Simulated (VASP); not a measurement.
# ZrZnF6 in VASP: notebook

Runs on ZrZnF6. Level: r2SCAN+D4. Tasks: single point.

Everything below comes from runs of VASP 6.6.1. Logs are shortened: lines on timing, memory, paths and dates and some standing lists are left out, and cuts for length are marked.

### 1 The cell of the first run

The structure is cubic, space group Fm-3m (No. 225). Conventional cell: a = 8.058 Å, b = 8.058 Å, c = 8.058 Å, α = 90.00°, β = 90.00°, γ = 90.00°. Within 2.7 Å of Zr (site symmetry m-3m) lie 6 F at 2.01 Å. Zn (site symmetry m-3m) has 6 F at 2.02 Å within 2.7 Å. Within 2.7 Å of F (site symmetry 4mm) lie 1 Zr at 2.01 Å and 1 Zn at 2.02 Å.

### 2 Single point, r2SCAN+D4

Input file POSCAR:

```
ZrZnF6
1.0
    0.0000000000      4.0289000000      4.0289000000
    4.0289000000      0.0000000000      4.0289000000
    4.0289000000      4.0289000000      0.0000000000
Zr Zn F
1 1 6
Direct
    0.0000000000      0.0000000000      0.0000000000
    0.5000000000      0.5000000000      0.5000000000
    0.7501400000      0.2498600000      0.2498600000
    0.2498600000      0.7501400000      0.7501400000
    0.2498600000      0.7501400000      0.2498600000
    0.7501400000      0.2498600000      0.7501400000
    0.2498600000      0.2498600000      0.7501400000
    0.7501400000      0.7501400000      0.2498600000
```

Input file INCAR.step1:

```
PREC     = Accurate       # precision mode
ENCUT    = 520            # plane-wave cutoff, eV
ISMEAR   = 0              # smearing method
SIGMA    = 0.01           # smearing width, eV
LREAL    = False          # projectors in reciprocal space
LASPH    = True           # aspherical terms in the spheres
NELM     = 60             # most SCF steps
NBANDS   = 43             # bands
GGA      = PE             # functional
ALGO     = Normal         # electronic algorithm
EDIFF    = 1E-4           # SCF threshold, eV
LWAVE    = True           # write WAVECAR
LCHARG   = False          # write CHGCAR
```

Input file INCAR.step2:

```
PREC     = Accurate       # precision mode
ENCUT    = 520            # plane-wave cutoff, eV
EDIFF    = 1E-6           # SCF threshold, eV
ISMEAR   = 0              # smearing method
SIGMA    = 0.01           # smearing width, eV
LREAL    = False          # projectors in reciprocal space
LASPH    = True           # aspherical terms in the spheres
NELM     = 60             # most SCF steps
ALGO     = Normal         # electronic algorithm
ISIF     = 2              # what is computed and relaxed
LWAVE    = False          # write WAVECAR
LCHARG   = False          # write CHGCAR
METAGGA  = R2SCAN         # meta-GGA
LMIXTAU  = True         
IVDW     = 13             # dispersion correction
VDW_S6   = 1.0          
VDW_S8   = 0.6018749    
VDW_A1   = 0.51559235   
VDW_A2   = 5.77342911   
NBANDS   = 43             # bands
ISTART   = 1
```

Input file KPOINTS:

```
regular mesh
0
Gamma
  4 4 4
```

Potentials or basis: VASP PAW PBE potentials, release 64 (Zr_sv, Zn, F).

Launch:

```console
> cat potpaw_PBE.64/Zr_sv/POTCAR potpaw_PBE.64/Zn/POTCAR potpaw_PBE.64/F/POTCAR > POTCAR
> cp INCAR.step1 INCAR
> mpirun -np 1 vasp_std > vasp.out
> cp INCAR.step2 INCAR
> mpirun -np 1 vasp_std > vasp.out
```

OUTCAR:

```text
PREC = Accurate
   ENCUT = 520
   EDIFF = 1E-6
   ISMEAR = 0
   LREAL = False
   LASPH = True
   NELM = 60
   ISIF = 2
   METAGGA = R2SCAN
   IVDW = 13
   ISTART = 1

 ion  position               nearest neighbor table
   1  0.000  0.000  0.000-   3 2.01   4 2.01   5 2.01   6 2.01   7 2.01   8 2.01
   2  0.500  0.500  0.500-   3 2.02   4 2.02   5 2.02   6 2.02   7 2.02   8 2.02
   3  0.750  0.250  0.250-   1 2.01   2 2.02
   4  0.250  0.750  0.750-   1 2.01   2 2.02
   5  0.250  0.750  0.250-   1 2.01   2 2.02
   6  0.750  0.250  0.750-   1 2.01   2 2.02
   7  0.250  0.250  0.750-   1 2.01   2 2.02
   8  0.750  0.750  0.250-   1 2.01   2 2.02

  LATTYP: Found a face centered cubic cell.
 ALAT       =     8.0578000000

  Lattice vectors:

 A1 = (   0.0000000000,   4.0289000000,   4.0289000000)
 A2 = (   4.0289000000,   0.0000000000,   4.0289000000)
 A3 = (   4.0289000000,   4.0289000000,   0.0000000000)

Analysis of symmetry for initial positions (statically):
=====================================================================
 Subroutine PRICEL returns:
 Original cell was already a primitive cell.

 Routine SETGRP: Setting up the symmetry group for a
 face centered cubic supercell.

 Subroutine GETGRP returns: Found 48 space group operations
 (whereof 48 operations were pure point group operations)
 out of a pool of 48 trial point group operations.

The static configuration has the point symmetry O_h .

Analysis of symmetry for dynamics (positions and initial velocities):
=====================================================================
 Subroutine PRICEL returns:
 Original cell was already a primitive cell.

 Routine SETGRP: Setting up the symmetry group for a
 face centered cubic supercell.

 Subroutine GETGRP returns: Found 48 space group operations
 (whereof 48 operations were pure point group operations)
 out of a pool of 48 trial point group operations.

The dynamic configuration has the point symmetry O_h .

 Subroutine INISYM returns: Found 48 space group operations
 (whereof 48 operations are pure point group operations),
 and found     1 'primitive' translations

----------------------------------------------------------------------------------------

                                     Primitive cell

  volume of cell :     130.7945

  direct lattice vectors                    reciprocal lattice vectors
     0.000000000  4.028900000  4.028900000    -0.124103353  0.124103353  0.124103353
     4.028900000  0.000000000  4.028900000     0.124103353 -0.124103353  0.124103353
     4.028900000  4.028900000  0.000000000     0.124103353  0.124103353 -0.124103353

  length of vectors
     5.697725021  5.697725021  5.697725021     0.214953313  0.214953313  0.214953313

  position of ions in fractional coordinates (direct lattice)
     0.000000000  0.000000000  0.000000000
     0.500000000  0.500000000  0.500000000
     0.750140000  0.249860000  0.249860000
     0.249860000  0.750140000  0.750140000
     0.249860000  0.750140000  0.249860000
     0.750140000  0.249860000  0.750140000
     0.249860000  0.249860000  0.750140000
     0.750140000  0.750140000  0.249860000

  ion indices of the primitive-cell ions
   primitive index   ion index
                 1           1
                 2           2
                 3           3
                 4           4
                 5           5
                 6           6
                 7           7
                 8           8

----------------------------------------------------------------------------------------

 KPOINTS: regular mesh

Automatic generation of k-mesh.
 Grid dimensions read from file:
 generate k-points for:    4    4    4

 Generating k-lattice:

  Cartesian coordinates                     Fractional coordinates (reciprocal lattice)
    -0.031025838  0.031025838  0.031025838     0.250000000  0.000000000  0.000000000
     0.031025838 -0.031025838  0.031025838     0.000000000  0.250000000  0.000000000
     0.031025838  0.031025838 -0.031025838     0.000000000  0.000000000  0.250000000

  Length of vectors
     0.053738328  0.053738328  0.053738328

  Shift w.r.t. Gamma in fractional coordinates (k-lattice)
     0.000000000  0.000000000  0.000000000

 Subroutine IBZKPT returns following result:
 ===========================================

 Found      8 irreducible k-points:

 Following reciprocal coordinates:
            Coordinates               Weight
  0.000000  0.000000  0.000000      1.000000
  0.250000  0.000000  0.000000      8.000000
  0.500000  0.000000  0.000000      4.000000
  0.250000  0.250000  0.000000      6.000000
  0.500000  0.250000  0.000000     24.000000
 -0.250000  0.250000  0.000000     12.000000
  0.500000  0.500000  0.000000      3.000000
 -0.250000  0.500000  0.250000      6.000000
   k-points           NKPTS =      8   k-points in BZ     NKDIM =      8   number of bands    NBANDS=     43
   number of dos      NEDOS =    301   number of ions     NIONS =      8
   total plane-waves  NPLWV =  74088
   dimension x,y,z NGX =    42 NGY =   42 NGZ =   42
   dimension x,y,z NGXF=    84 NGYF=   84 NGZF=   84
   ions per type =               1   1   6
   NGX,Y,Z   is equivalent  to a cutoff of  12.25, 12.25, 12.25 a.u.
   NGXF,Y,Z  is equivalent  to a cutoff of  24.51, 24.51, 24.51 a.u.
 SYSTEM =  unknown system
   PREC   = accura    normal or accurate (medium, high low for compatibility)
   ISTART =      1    job   : 0-new  1-cont  2-samecut
   ICHARG =      0    charge: 1-file 2-atom 10-const
   ISPIN  =      1    spin polarized calculation?
   LNONCOLLINEAR =      F non collinear calculations
   LSORBIT =      F    spin-orbit coupling
   LASPH  =      T    aspherical Exc in radial PAW
   ENCUT  =  520.0 eV  38.22 Ry    6.18 a.u.  10.59 10.59 10.59*2*pi/ulx,y,z
   NELM   =     60;   NELMIN=  2; NELMDL=  0     # of ELM steps
   EDIFF  = 0.1E-05   stopping-criterion for ELM
   LREAL  =      F    real-space projection
   EDIFFG = 0.1E-04   stopping-criterion for IOM
   NSW    =      0    number of steps for IOM
   IBRION =     -1    ionic relax: 0-MD 1-quasi-New 2-CG
   NFREE  =      0    steps in history (QN), initial steepest desc. (CG)
   ISIF   =      2    stress and relaxation
   ISYM   =      2    0-nonsym 1-usesym 2-fastsym
   POTIM  = 0.5000    time-step for ionic-motion
   TEBEG  =    0.0;   TEEND  =   0.0 temperature during run
   PSTRESS=    0.0 pullay stress
   NELECT =      66.0000    total number of electrons
   NUPDOWN=      -1.0000    fix difference up-down
   EMIN   =  10.00;   EMAX   =-10.00  energy-range for DOS
   EFERMI =   0.00;   METHOD = LEGACY
   ISMEAR =     0;   SIGMA  =   0.01  broadening in eV -4-tet -1-fermi 0-gaus
   EFERMI_NEDOS =   21; number of points for ismear=-14 and -15
   IALGO  =     38    algorithm
   IMIX   =      4    mixing-type and parameters
     AMIX     =   0.40;   BMIX     =  1.00
     AMIX_MAG =   1.60;   BMIX_MAG =  1.00
  volume/ion in A,a.u.               =      16.35       110.33
  Fermi-wavevector in a.u.,A,eV,Ry     =   1.303346  2.462966 23.112356  1.698710
  Thomas-Fermi vector in A             =   2.434354
   LORBIT       =      0    0 simple, 1 ext, 2 COOP (PROOUT), +10 PAW based schemes
   METAGGA = R2SCAN    functional components
   LHFCALC =     F    Hartree Fock is set to
   AEXX    =    0.0000 exact exchange contribution
   IVDW    =    13    specifies the selected vdW correction
   LEPSILON=     F    determine dielectric tensor
   LRPA    =     F    only Hartree local field effects (RPA)
 non-spin polarized calculation
 Gauss-broadening in eV      SIGMA  =   0.01
  energy-cutoff  :      520.00
  volume of cell :      130.79
 maximum number of plane-waves:      3543
   NGX = 21   NGY = 21   NGZ = 21

 number of electron      65.9999975 magnetization

 Free energy of the ion-electron system (eV)
  ---------------------------------------------------
  ext. energy  EPLUGINS =         0.00000000
  ---------------------------------------------------
  free energy    TOTEN  =       -78.04244781 eV

  energy without entropy =      -78.04244781  energy(sigma->0) =      -78.04244781

 E-fermi :  -2.8365     XC(G=0):  -8.7021

 val. band max:       -2.9216060827   @ k =   0.5000   0.0000   0.0000
 cond. band min:       3.7955146145   @ k =   0.5000   0.0000   0.0000
 fundamental gap:      6.7171206971
 Fermi energy:        -2.8364676956

 k-point     1 :       0.0000    0.0000    0.0000
  band No.  band energies     occupation
      1     -51.2979      2.00000
      2     -29.2378      2.00000
      3     -29.2378      2.00000
      4     -29.2378      2.00000
      5     -25.0960      2.00000
      6     -24.8220      2.00000
[... 35 lines left out ...]
     42      11.1145      0.00000
     43      11.1145      0.00000

 k-point     2 :       0.2500    0.0000    0.0000
  band No.  band energies     occupation
      1     -51.2979      2.00000
      2     -29.2465      2.00000
      3     -29.2362      2.00000
      4     -29.2362      2.00000
      5     -24.9974      2.00000
      6     -24.8530      2.00000
[... 35 lines left out ...]
     42      10.5100      0.00000
     43      11.1659      0.00000

 k-point     3 :       0.5000    0.0000    0.0000
  band No.  band energies     occupation
      1     -51.2979      2.00000
      2     -29.2552      2.00000
      3     -29.2345      2.00000
      4     -29.2345      2.00000
      5     -24.8815      2.00000
      6     -24.8815      2.00000
[... 183 lines left out ...]
      6     -24.8175      2.00000
[... 35 lines left out ...]
     42       9.6421      0.00000
     43       9.6422      0.00000

 k-point     8 :      -0.2500    0.5000    0.2500
  band No.  band energies     occupation
      1     -51.2979      2.00000
      2     -29.2415      2.00000
      3     -29.2407      2.00000
      4     -29.2407      2.00000
      5     -25.0162      2.00000
      6     -24.8792      2.00000
[... 35 lines left out ...]
     42       9.1205      0.00000
     43      10.7255      0.00000

------------------------ aborting loop because EDIFF is reached ----------------------------------------

  DFT-D4 for vdW energy calculation

  Edisp (eV):   -0.32263

  FORCE on cell =-STRESS in cart. coord.  units (eV):
  Direction    XX          YY          ZZ          XY          YZ          ZX
  --------------------------------------------------------------------------------------
  -------------------------------------------------------------------------------------
  Total      -0.20788    -0.20788    -0.20788    -0.00000    -0.00000     0.00000
  in kB      -2.54646    -2.54646    -2.54646    -0.00000    -0.00000     0.00000
  external pressure =       -2.55 kB  Pullay stress =        0.00 kB

 VOLUME and BASIS-vectors are now :
 -----------------------------------------------------------------------------
  energy-cutoff  :      520.00
  volume of cell :      130.79
      direct lattice vectors                 reciprocal lattice vectors
     0.000000000  4.028900000  4.028900000    -0.124103353  0.124103353  0.124103353
     4.028900000  0.000000000  4.028900000     0.124103353 -0.124103353  0.124103353
     4.028900000  4.028900000  0.000000000     0.124103353  0.124103353 -0.124103353

 POSITION                                       TOTAL-FORCE (eV/Angst)
 -----------------------------------------------------------------------------------
      0.00000      0.00000      0.00000         0.000000      0.000000     -0.000000
      4.02890      4.02890      4.02890         0.000000      0.000000      0.000000
      2.01332      4.02890      4.02890         0.002386      0.000000      0.000000
      6.04448      4.02890      4.02890        -0.002386      0.000000      0.000000
      4.02890      2.01332      4.02890         0.000000      0.002386      0.000000
      4.02890      6.04448      4.02890         0.000000     -0.002386      0.000000
      4.02890      4.02890      2.01332         0.000000      0.000000      0.002386
      4.02890      4.02890      6.04448         0.000000      0.000000     -0.002386
 -----------------------------------------------------------------------------------
    total drift:                               -0.000000     -0.000000      0.000000

  FREE ENERGIE OF THE ION-ELECTRON SYSTEM (eV)
  ---------------------------------------------------
  free  energy   TOTEN  =       -78.3650737697 eV

  energy  without entropy=      -78.3650737697  energy(sigma->0) =      -78.36507377
```

Wall time 2.2 min (1 thread of Intel Xeon Platinum 8488C (Sapphire Rapids), shared host); peak memory 0.3 GiB.

What came out:

```
Free energy                : -78.3651 eV
Pressure                   : -0.3 GPa
Band gap on the k mesh     : 6.72 eV
Dispersion energy per atom : -0.040 eV
```

Forces on the atoms (eV/Å):
```
Zr   0.000  0.000  0.000
Zn   0.000  0.000  0.000
F    0.002  0.000  0.000
F   -0.002  0.000  0.000
F    0.000  0.002  0.000
F    0.000 -0.002  0.000
F    0.000  0.000  0.002
F    0.000  0.000 -0.002
```

Caveat: the PAW data sets were made with another functional, which shifts forces and pressure a little. A k mesh can miss the band edges.

(Part 1 of 2 ends here.)
